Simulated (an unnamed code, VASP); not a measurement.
**Ga31S48 (V_Ga2): VASP beside the unnamed code**

One calculation is typed for both programs; each brings its own data sets. How far apart do they land? Of the first pair: The structure shown is the start of the unnamed-code relaxation below; VASP solves that cell, so the two are compared at the walk's first step.

Program: the unnamed code. Level of theory: plane waves, with VASP 6.6.1 beside it; r2SCAN. Results are calculated unless marked as measured.

### 1. The starting structure

The cell holds 79 atoms: 31 Ga and 48 S. Cell: a = 12.974 Å, b = 12.974 Å, c = 14.120 Å, α = 116.6°, β = 116.6°, γ = 59.7°. It derives from Ga2S3 (Ga2S3 (Cc)). Nearest the centre at fractional (0.276, 0.680, 0.435): S54 at 2.21 Å, S46 at 2.29 Å, S45 at 2.32 Å, S47 at 2.34 Å, Ga2 at 3.55 Å, Ga1 at 3.70 Å, Ga14 at 3.73 Å, Ga11 at 3.76 Å. The cell carries charge +1.

Coordinates:

```
Ga S
1.0
    11.25270   -6.45827   -0.00251
    11.25270    6.45827   -0.00251
    -7.28648    0.00000   12.09427
Ga S
31 48
Direct
  0.36629 0.43178 0.18877
  0.43093 0.36357 0.43798
  0.18181 0.27626 0.18671
  0.27812 0.17964 0.43452
  0.36349 0.43332 0.68884
  0.42941 0.36499 0.94011
  0.18153 0.27459 0.68587
  0.27856 0.17930 0.93765
  0.36527 0.93059 0.18788
  0.43246 0.86725 0.44221
  0.18119 0.77733 0.18541
  0.36465 0.92997 0.69060
  0.43254 0.86284 0.94071
  0.17768 0.77629 0.68300
  0.27563 0.67744 0.93345
  0.86549 0.43147 0.18821
  0.93021 0.36365 0.43924
  0.67962 0.27657 0.18756
  0.77671 0.17856 0.43305
  0.86638 0.42895 0.69018
  0.92922 0.36731 0.93947
  0.67917 0.27457 0.68333
  0.77543 0.18161 0.93684
  0.86275 0.93335 0.18939
  0.93166 0.86492 0.44223
  0.68121 0.77767 0.18684
  0.77483 0.68162 0.43629
  0.86349 0.93332 0.68880
  0.93032 0.86606 0.94189
  0.67796 0.77567 0.68583
  0.77430 0.68140 0.93537
  0.37151 0.28588 0.24860
  0.28585 0.37132 0.49707
  0.20514 0.12044 0.24192
  0.11785 0.20936 0.49476
  0.45500 0.04436 0.00523
  0.04523 0.45540 0.25601
  0.37256 0.28569 0.74619
  0.28583 0.37254 0.99987
  0.20611 0.11800 0.74248
  0.11888 0.20977 0.99393
  0.45294 0.04354 0.50720
  0.04298 0.45671 0.75906
  0.37282 0.78856 0.25069
  0.28365 0.87483 0.49791
  0.20811 0.61891 0.24582
  0.11816 0.70965 0.49379
  0.45563 0.54141 0.00583
  0.04337 0.95755 0.25719
  0.37219 0.78918 0.74927
  0.28515 0.87184 0.99708
  0.20868 0.61777 0.74259
  0.11845 0.70638 0.99163
  0.45662 0.54550 0.50813
  0.04536 0.95566 0.75635
  0.87624 0.28506 0.24962
  0.78746 0.37527 0.49899
  0.70726 0.12150 0.24632
  0.61945 0.20959 0.49570
  0.95569 0.04384 0.00939
  0.54275 0.45449 0.25810
  0.87537 0.28434 0.74754
  0.78639 0.37095 0.99749
  0.70786 0.12164 0.74358
  0.62202 0.20813 0.99560
  0.95638 0.04437 0.50615
  0.54652 0.45346 0.75668
  0.87234 0.78547 0.24633
  0.78569 0.87410 0.50066
  0.70527 0.61995 0.24171
  0.62208 0.70523 0.49514
  0.95689 0.54409 0.00660
  0.54674 0.95412 0.25729
  0.87508 0.78713 0.74814
  0.78687 0.87590 0.99974
  0.70590 0.61966 0.74509
  0.62238 0.70522 0.99488
  0.95351 0.54582 0.50882
  0.54577 0.95594 0.75720
```

### 2. The unnamed code: relaxation, r2SCAN

The unnamed code runs on its default PAW (the set named soft_2) files.

The two programs are compared at the cell with which this relaxation starts, whose forces are those of its first step.

input.yaml reads:

```yaml
crystal:
  lattice:
    - [5.62635049, -3.22913413, -0.00125333]
    - [5.62635049, 3.22913413, -0.00125333]
    - [-3.64324232, 0.0, 6.04713439]
  atoms:
    - { symbol: Ga, position: [0.730583, 0.863285, 0.380538] }
    - { symbol: Ga, position: [0.863285, 0.730583, 0.880538] }
    - { symbol: Ga, position: [0.358338, 0.553477, 0.370722] }
    - { symbol: Ga, position: [0.553477, 0.358338, 0.870722] }
    - { symbol: S, position: [0.74707, 0.572891, 0.497416] }
    - { symbol: S, position: [0.572891, 0.74707, 0.997416] }
    - { symbol: S, position: [0.414269, 0.240025, 0.487967] }
    - { symbol: S, position: [0.240025, 0.414269, 0.987967] }
    - { symbol: S, position: [0.909861, 0.088201, 0.014354] }
    - { symbol: S, position: [0.088201, 0.909861, 0.514354] }
  supercell: [2, 2, 2]
  defects: [{ vacancy: 23 }]
total_charge: 1
basis:
  ecutwfc: 500
  xc_grid: 2
hamiltonian:
  xc: r2scan
kpoints:
  mp_grid: { grid: [1, 1, 1] }
scf:
  occupations: { method: fermi_dirac, width: 0.01 }
  max_iter: 80
output:
  forces: true
  charged_corrections:
    epsilon: [[5.96, 0.0, -0.14], [0.0, 6.08, 0.0], [-0.14, 0.0, 6.22]]
    static_epsilon: [[9.44, 0.0, -2.12], [0.0, 9.25, 0.0], [-2.12, 0.0, 12.63]]
    defect_position: [0.276405, 0.679521, 0.43547]
relax:
  f_tol: 0.02
  max_steps: 60
  random_displacement: { amplitude: 0.03, seed: 9199 }
checkpoint:
  write: "../qp1.relax_smeared.run"
  compress: false
  write_wavefunctions: true
  write_every: 100000
```

Run with:

```bash
> dft run input.yaml --threads 32 --pin off --max-ram 131891MiB --backend cuda --events-out ev --progress --plain --runs-dir out
```

Numbers of over 12 decimals in the logs are rounded to 6 here.

The program printed:

```text
Engine: dft, aarch64-unknown-linux-gnu
Pseudopotentials: kind: paw
Pseudopotential: Ga, paw, valence charge 13, recommended cutoff 500 eV (meta_gga), Ga.paw
Pseudopotential: S, paw, valence charge 6, recommended cutoff 500 eV (meta_gga), S.paw
Functional definition: r2SCAN
  parameter k0 = 0.174
  parameter k1 = 0.065
  parameter a1 = 4.9479
  exchange = r2scan_x(k0 = k0, k1 = k1, a1 = a1)
  correlation = r2scan_c
device memory: the entry about to start is reckoned to put 5.6 GiB on a device that reports 182.5 GiB free
GPU FFT provider: cuFFT
GPU libraries: cuBLAS 13.8.1, cuFFT 12.4.0, cuSOLVER 12.3.2
GPU matrix products: emulated (plane waves: as basis.precision tells), large ones in fixed point in workspaces of 1.00 GiB
Crystal: 79 atoms, lattice volume = 1757.617 Å³
Basis set: ecut = 500 eV, 44627 PW (Γ), exchange–correlation on 192×192×216 points (8 copies of the dense FFT grid, shifted against one another)
Bands: 424, of which v1, the nominal top of the filled ones, is band 345 counted from 1 (344 counted from 0)
Symmetry: 1 space group operations
k-points: 1
Non-local potential: Ga, projectors of the file, l = 0: 2, l = 1: 2, l = 2: 3, l = 3: 1
Non-local potential: S, projectors of the file, l = 0: 2, l = 1: 2, l = 2: 2
PAW form: soft (Blöchl's): semilocal exchange-correlation on the pseudo side does not see the compensation charge
PAW frozen core: Ga, regenerated for the run's functional (the file was generated under x = pbe(κ = 0.804, μ = 0.219515), c = pbe(β = 0.066725))
PAW frozen core: S, regenerated for the run's functional (the file was generated under x = pbe(κ = 0.804, μ = 0.219515), c = pbe(β = 0.066725))
PAW one-centre angular grid: Ga, 590 points (default); XC on 160 Gauss nodes
PAW one-centre angular grid: S, 302 points (default); XC on 160 Gauss nodes
Initial density: superposition of atomic densities (neutral atoms scaled as one to the charged cell's electrons: chi_scale 0, normalization atom), corrected by the library's trained network
Initial wavefunctions: pseudopotential atomic-orbital guess
GPU buffer pool allocated for 995328 grid points (all kernels)
GPU transforms: local potential and band sums: pruned to the plane-wave sphere, on 96×96×108
Functional: x = r2scan, c = r2scan; τ floored in thin density (d = 2e-4 eV/Å³)
SCF iter   1: F=—  HF=-161041.285969 eV  |Δ(HF+E_count)|=         —  Δρ=1.78e-2  dr2=1.70e1  dr2_τ=6.36e-1  Hψ=1665
preconditioner: auto → Resta (q_TF=auto, 2.335 Å⁻¹)  ε∞=3.5  [insulator: Δε(μ)=0.117 eV  Ē_g=14.633 eV  σ=0.010 eV  W_gap=0.99  n_scr=384 (ndim 8)  ℏωp=23.3 eV  f_vac=0.028  D(μ)=1.17/eV (n_scr^D=0)  ε∞_Penn≈3.5]
SCF iter   2: F=—  HF=-161044.217490 eV  |Δ(HF+E_count)|=    2.93e0  Δρ=1.71e-2  dr2=2.06e1  dr2_τ=7.49e-1  Hψ=851
preconditioner: auto → LDOS  [insulator: Δε(μ)=0.037 eV  Ē_g=14.448 eV  σ=0.010 eV  W_gap=0.73  n_scr=384 (ndim 8)  ℏωp=23.3 eV  f_vac=0.028  D(μ)=47.27/eV (n_scr^D=316)  ε∞_Penn≈3.6  β→1.0]
SCF iter   3: F=—  HF=-161041.477433 eV  |Δ(HF+E_count)|=    2.74e0  Δρ=1.15e-2  dr2=9.03e0  dr2_τ=9.43e-2  Hψ=534
SCF iter   4: F=—  HF=-161040.562752 eV  |Δ(HF+E_count)|=   9.15e-1  Δρ=6.11e-3  dr2=1.71e0  dr2_τ=2.38e-2  Hψ=499
SCF iter   5: F=—  HF=-161040.520322 eV  |Δ(HF+E_count)|=   4.24e-2  Δρ=6.69e-3  dr2=3.13e0  dr2_τ=3.90e-2  Hψ=511
SCF iter   6: F=—  HF=-161040.875318 eV  |Δ(HF+E_count)|=   3.55e-1  Δρ=1.29e-2  dr2=1.32e1  dr2_τ=1.75e-1  Hψ=508  recentre
SCF iter   7: F=—  HF=-161040.500473 eV  |Δ(HF+E_count)|=   3.75e-1  Δρ=5.20e-3  dr2=2.21e0  dr2_τ=2.50e-2  Hψ=511
SCF iter   8: F=—  HF=-161040.446790 eV  |Δ(HF+E_count)|=   5.37e-2  Δρ=2.99e-3  dr2=3.39e-1  dr2_τ=3.64e-3  Hψ=355
SCF iter   9: F=—  HF=-161040.430915 eV  |Δ(HF+E_count)|=   1.59e-2  Δρ=1.69e-3  dr2=1.43e-1  dr2_τ=1.36e-3  Hψ=488
SCF iter  10: F=—  HF=-161040.432102 eV  |Δ(HF+E_count)|=   1.19e-3  Δρ=2.20e-3  dr2=3.64e-1  dr2_τ=4.54e-3  Hψ=355  recentre
SCF iter  11: F=—  HF=-161040.445780 eV  |Δ(HF+E_count)|=   1.37e-2  Δρ=4.56e-3  dr2=1.24e0  dr2_τ=1.56e-2  Hψ=499
SCF iter  12: F=—  HF=-161040.427934 eV  |Δ(HF+E_count)|=   1.78e-2  Δρ=8.00e-4  dr2=4.53e-2  dr2_τ=2.02e-4  Hψ=355
SCF iter  13: F=—  HF=-161040.428699 eV  |Δ(HF+E_count)|=   7.65e-4  Δρ=9.18e-4  dr2=3.87e-2  dr2_τ=6.01e-4  Hψ=355
SCF iter  14: F=—  HF=-161040.429286 eV  |Δ(HF+E_count)|=   5.87e-4  Δρ=3.96e-4  dr2=8.25e-3  dr2_τ=2.56e-5  Hψ=355
SCF iter  15: F=—  HF=-161040.425930 eV  |Δ(HF+E_count)|=   3.36e-3  Δρ=1.35e-4  dr2=8.61e-4  dr2_τ=7.58e-6  Hψ=355
SCF iter  16: F=—  HF=-161040.425865 eV  |Δ(HF+E_count)|=   6.47e-5  Δρ=1.13e-4  dr2=5.37e-4  dr2_τ=4.54e-6  Hψ=366
SCF iter  17: F=—  HF=-161040.425836 eV  |Δ(HF+E_count)|=   2.95e-5  Δρ=7.99e-5  dr2=3.11e-4  dr2_τ=2.99e-6  Hψ=355
SCF iter  18: F=—  HF=-161040.425820 eV  |Δ(HF+E_count)|=   1.57e-5  Δρ=4.17e-5  dr2=8.79e-5  dr2_τ=4.05e-7  Hψ=424
SCF iter  19: F=—  HF=-161040.425816 eV  |Δ(HF+E_count)|=   4.27e-6  Δρ=2.54e-5  dr2=3.21e-5  dr2_τ=2.64e-7  Hψ=355
[...]
SCF 12 converged in 9 iterations: F = -161042.513904 eV  dr2 = 7.67e-8
relax step  12: F+E_penalty+E_count = -161042.51390360 eV  Δ(F+E_penalty+E_count) = -1.347e-3 eV  max|allowed force component| = 2.011e-2 eV/Å  Δτ_max = 0.0140 Å  (9 SCF iters, accepted)
[...]
relax step  13: F+E_penalty+E_count = -161042.51359803 eV  Δ(F+E_penalty+E_count) = +3.056e-4 eV  max|allowed force component| = 3.424e-2 eV/Å  Δτ_max = 0.0392 Å  (10 SCF iters, rejected (line search))
[...]
relax step  14: F+E_penalty+E_count = -161042.51460046 eV  Δ(F+E_penalty+E_count) = -6.969e-4 eV  max|allowed force component| = 6.819e-3 eV/Å  Δτ_max = 0.0166 Å  (8 SCF iters, accepted)
device memory: the entry about to start is reckoned to put 4.9 GiB (of the 5.1 GiB reckoned in all, the device holds 0.1 GiB already) on a device that reports 182.4 GiB free
NSCF: frozen V_eff on 1 k-points
the band table was solved once a step of the walk had ended and its energy, with any forces and stress, was formed, with the checks that follow a solve (1946 applications of the Hamiltonian). They found nothing against the state; the energy, forces and stress were not computed again (output.eigenvalues in the input reference)
device memory: the entry about to start is reckoned to put 5.4 GiB (of the 5.6 GiB reckoned in all, the device holds 0.1 GiB already) on a device that reports 182.4 GiB free
GPU FFT provider: cuFFT
GPU libraries: cuBLAS 13.8.1, cuFFT 12.4.0, cuSOLVER 12.3.2
GPU matrix products: emulated (plane waves: as basis.precision tells), large ones in fixed point in workspaces of 1.00 GiB
GPU buffer pool allocated for 995328 grid points (all kernels)
GPU transforms: local potential and band sums: pruned to the plane-wave sphere, on 96×96×108
iter 1 solved again at ethr=1.01e-11 eV; its pass at ethr=3.10e-3 eV (dr2=6.94e-8 eV) is discarded
SCF iter   1: F=—  HF=-161042.514601 eV  |Δ(HF+E_count)|=         —  Δρ=1.18e-6  dr2=6.94e-8  dr2_τ=4.16e-10  Hψ=1366
preconditioner: auto → LDOS  [insulator: Δε(μ)=0.061 eV  Ē_g=14.461 eV  σ=0.010 eV  W_gap=0.91  n_scr=384 (ndim 8)  ℏωp=23.3 eV  f_vac=0.037  D(μ)=17.18/eV (n_scr^D=64)  ε∞_Penn≈3.6  β→1.0]
SCF iter   2: F=-161042.514600 eV  HF=-161042.514601 eV  |Δ(HF+E_count)|=   1.31e-9  Δρ=9.88e-7  dr2=6.17e-8  dr2_τ=7.85e-10  Hψ=1122
SCF 15 converged in 2 iterations: F = -161042.514600 eV  dr2 = 6.17e-8
device memory: the entry about to start is reckoned to put 4.9 GiB (of the 5.1 GiB reckoned in all, the device holds 0.1 GiB already) on a device that reports 182.4 GiB free
NSCF: frozen V_eff on 1 k-points
the band table was solved once a step of the walk had ended and its energy, with any forces and stress, was formed, with the checks that follow a solve (1664 applications of the Hamiltonian). They found nothing against the state; the energy, forces and stress were not computed again (output.eigenvalues in the input reference)
SCF converged after 2 iterations
Free energy (F): -161042.514600 eV
Harris-Foulkes:  -161042.514601 eV  (|F-HF|=5.90e-8)
Internal energy: -161042.507249 eV  (E = F + TS)
E sigma→0 (E₀):  -161042.510925 eV
Entropy (-TS):   -0.007351 eV (-0.093 meV/atom)
Fermi energy:    4.876585 eV
--- Per-component energies (eV) ---
  E_band       = -3431.297340
  E_kinetic    = 8641.695086
  E_local      = -80569.795599  (includes V_loc(G=0)·N_el)
  E_nonlocal   = 14675.664565
  E_hartree    = 36702.724258
  E_xc         = -6289.276698
  E_vxc        = -6314.900789  (∫ρ·V_xc dr)
  E_paw        = -91467.423559  (= ΣΔE_a)
  E_vpaw       = -13576.383781  (= ΣTr[D̂ρ^β])
  E_aug_tail   = -0.001238  (compensation charges beyond the density's cutoff)
  E_vtau       = 306.977136  (kinetic-family band-sum trace: ∫τ·v_τ [+ j·A + Jᵃ·Aᵃ] dr)
  E_ewald      = -42710.580094
  E_core_change = -25.513970  (= ΣΔE_core)
  E_smearing   = -0.007351  (= −TS)
  E_closure    = -0.000000  (closes the sum)
  E_deformation_potential = 11.639497  (in the stress; not in F)
  Σ components = -161042.514600   (vs F -161042.514600, Δ=0.00e0)
--- Forces (eV/Å), atoms counted from 1 ---
  atom   1  Ga     0.00140443    -0.00053182     0.00043875
  atom   2  Ga    -0.00014479     0.00185501    -0.00396471
  atom   3  Ga    -0.00129720     0.00002431     0.00109278
  atom   4  Ga    -0.00229711    -0.00244350     0.00202105
  atom   5  S      0.00211353    -0.00022876     0.00128542
  atom   6  S      0.00236826    -0.00116079    -0.00019917
  [... 73 more lines of this table ...]
  max |Σ_I F_I| component: 8.48e-4 eV/Å
--- Charged-cell corrections in eV (Makov–Payne, q = +1.000 e, ε = [[9.440, 0.000, -2.120], [0.000, 9.250, 0.000], [-2.120, 0.000, 12.630]]) ---
  F (periodic)     = -161042.514600  (uncorrected; the corrections below are reported, never added to it)
  E_corr1          = +0.168493  (monopole, q²α_M/2ε̄L, of the cell on which ε is isotropic)
  F Makov-Payne    = -161042.346107  (F + E_corr1; no measured alignment; for a localised charge, not one spread in a band: unchecked)
  no potential alignment in this run, which stands beside a crystal: run the host's input off dft write-host-input, and read the two finished runs by dft place-levels (neither reads a slab, a wire or a sheet, whose cell leaves a vacuum)
--- Band table (eV) ---
  k-point 0: bands = ["-10.8554", "-10.6664", "-10.6068", "-10.5967", "-10.5938", "-10.5795", "-10.5760", "-10.5669", "-10.5648", "-10.5555", "-10.5449", "-10.5376", "-10.5212", "-10.5187", "-10.5166"
--- Relaxed structure (14 steps of the walk, 12 accepted, 0 SCFs on fresh bases) ---
  F+E_penalty+E_count = -161042.51460046 eV   max|allowed force component| = 6.819e-3 eV/Å
  atoms:
    - { symbol: Ga, position: [0.371879, 0.409297, 0.178934] }
    - { symbol: Ga, position: [0.411178, 0.378589, 0.422462] }
    - { symbol: Ga, position: [0.177525, 0.270463, 0.181083] }
    - { symbol: Ga, position: [0.280755, 0.182401, 0.437017] }
    - { symbol: S, position: [0.377440, 0.266364, 0.238358] }
    - { symbol: S, position: [0.281923, 0.381091, 0.496264] }
  [... 73 more lines of this table ...]
```

It took 14 s on 1 × NVIDIA GB200 with 32 threads of Arm Neoverse V2, shared host.

(Continued in part 2 of 2.)

[Lines on the potential files, build, host, timing and source positions are cut from VASP's logs without a mark.]

[Logs are printed without paths, hosts, clocks, repeated set-up lines and the standing remarks that a program may print on its own settings, such as how far it seeks lower states.]

[Hosts, paths, dates, database ids (printed as entryN), source tags and the programs' standing remarks are cut or masked in the printed files.]

[VASP runs that did not converge can be left out without a line of their own.]
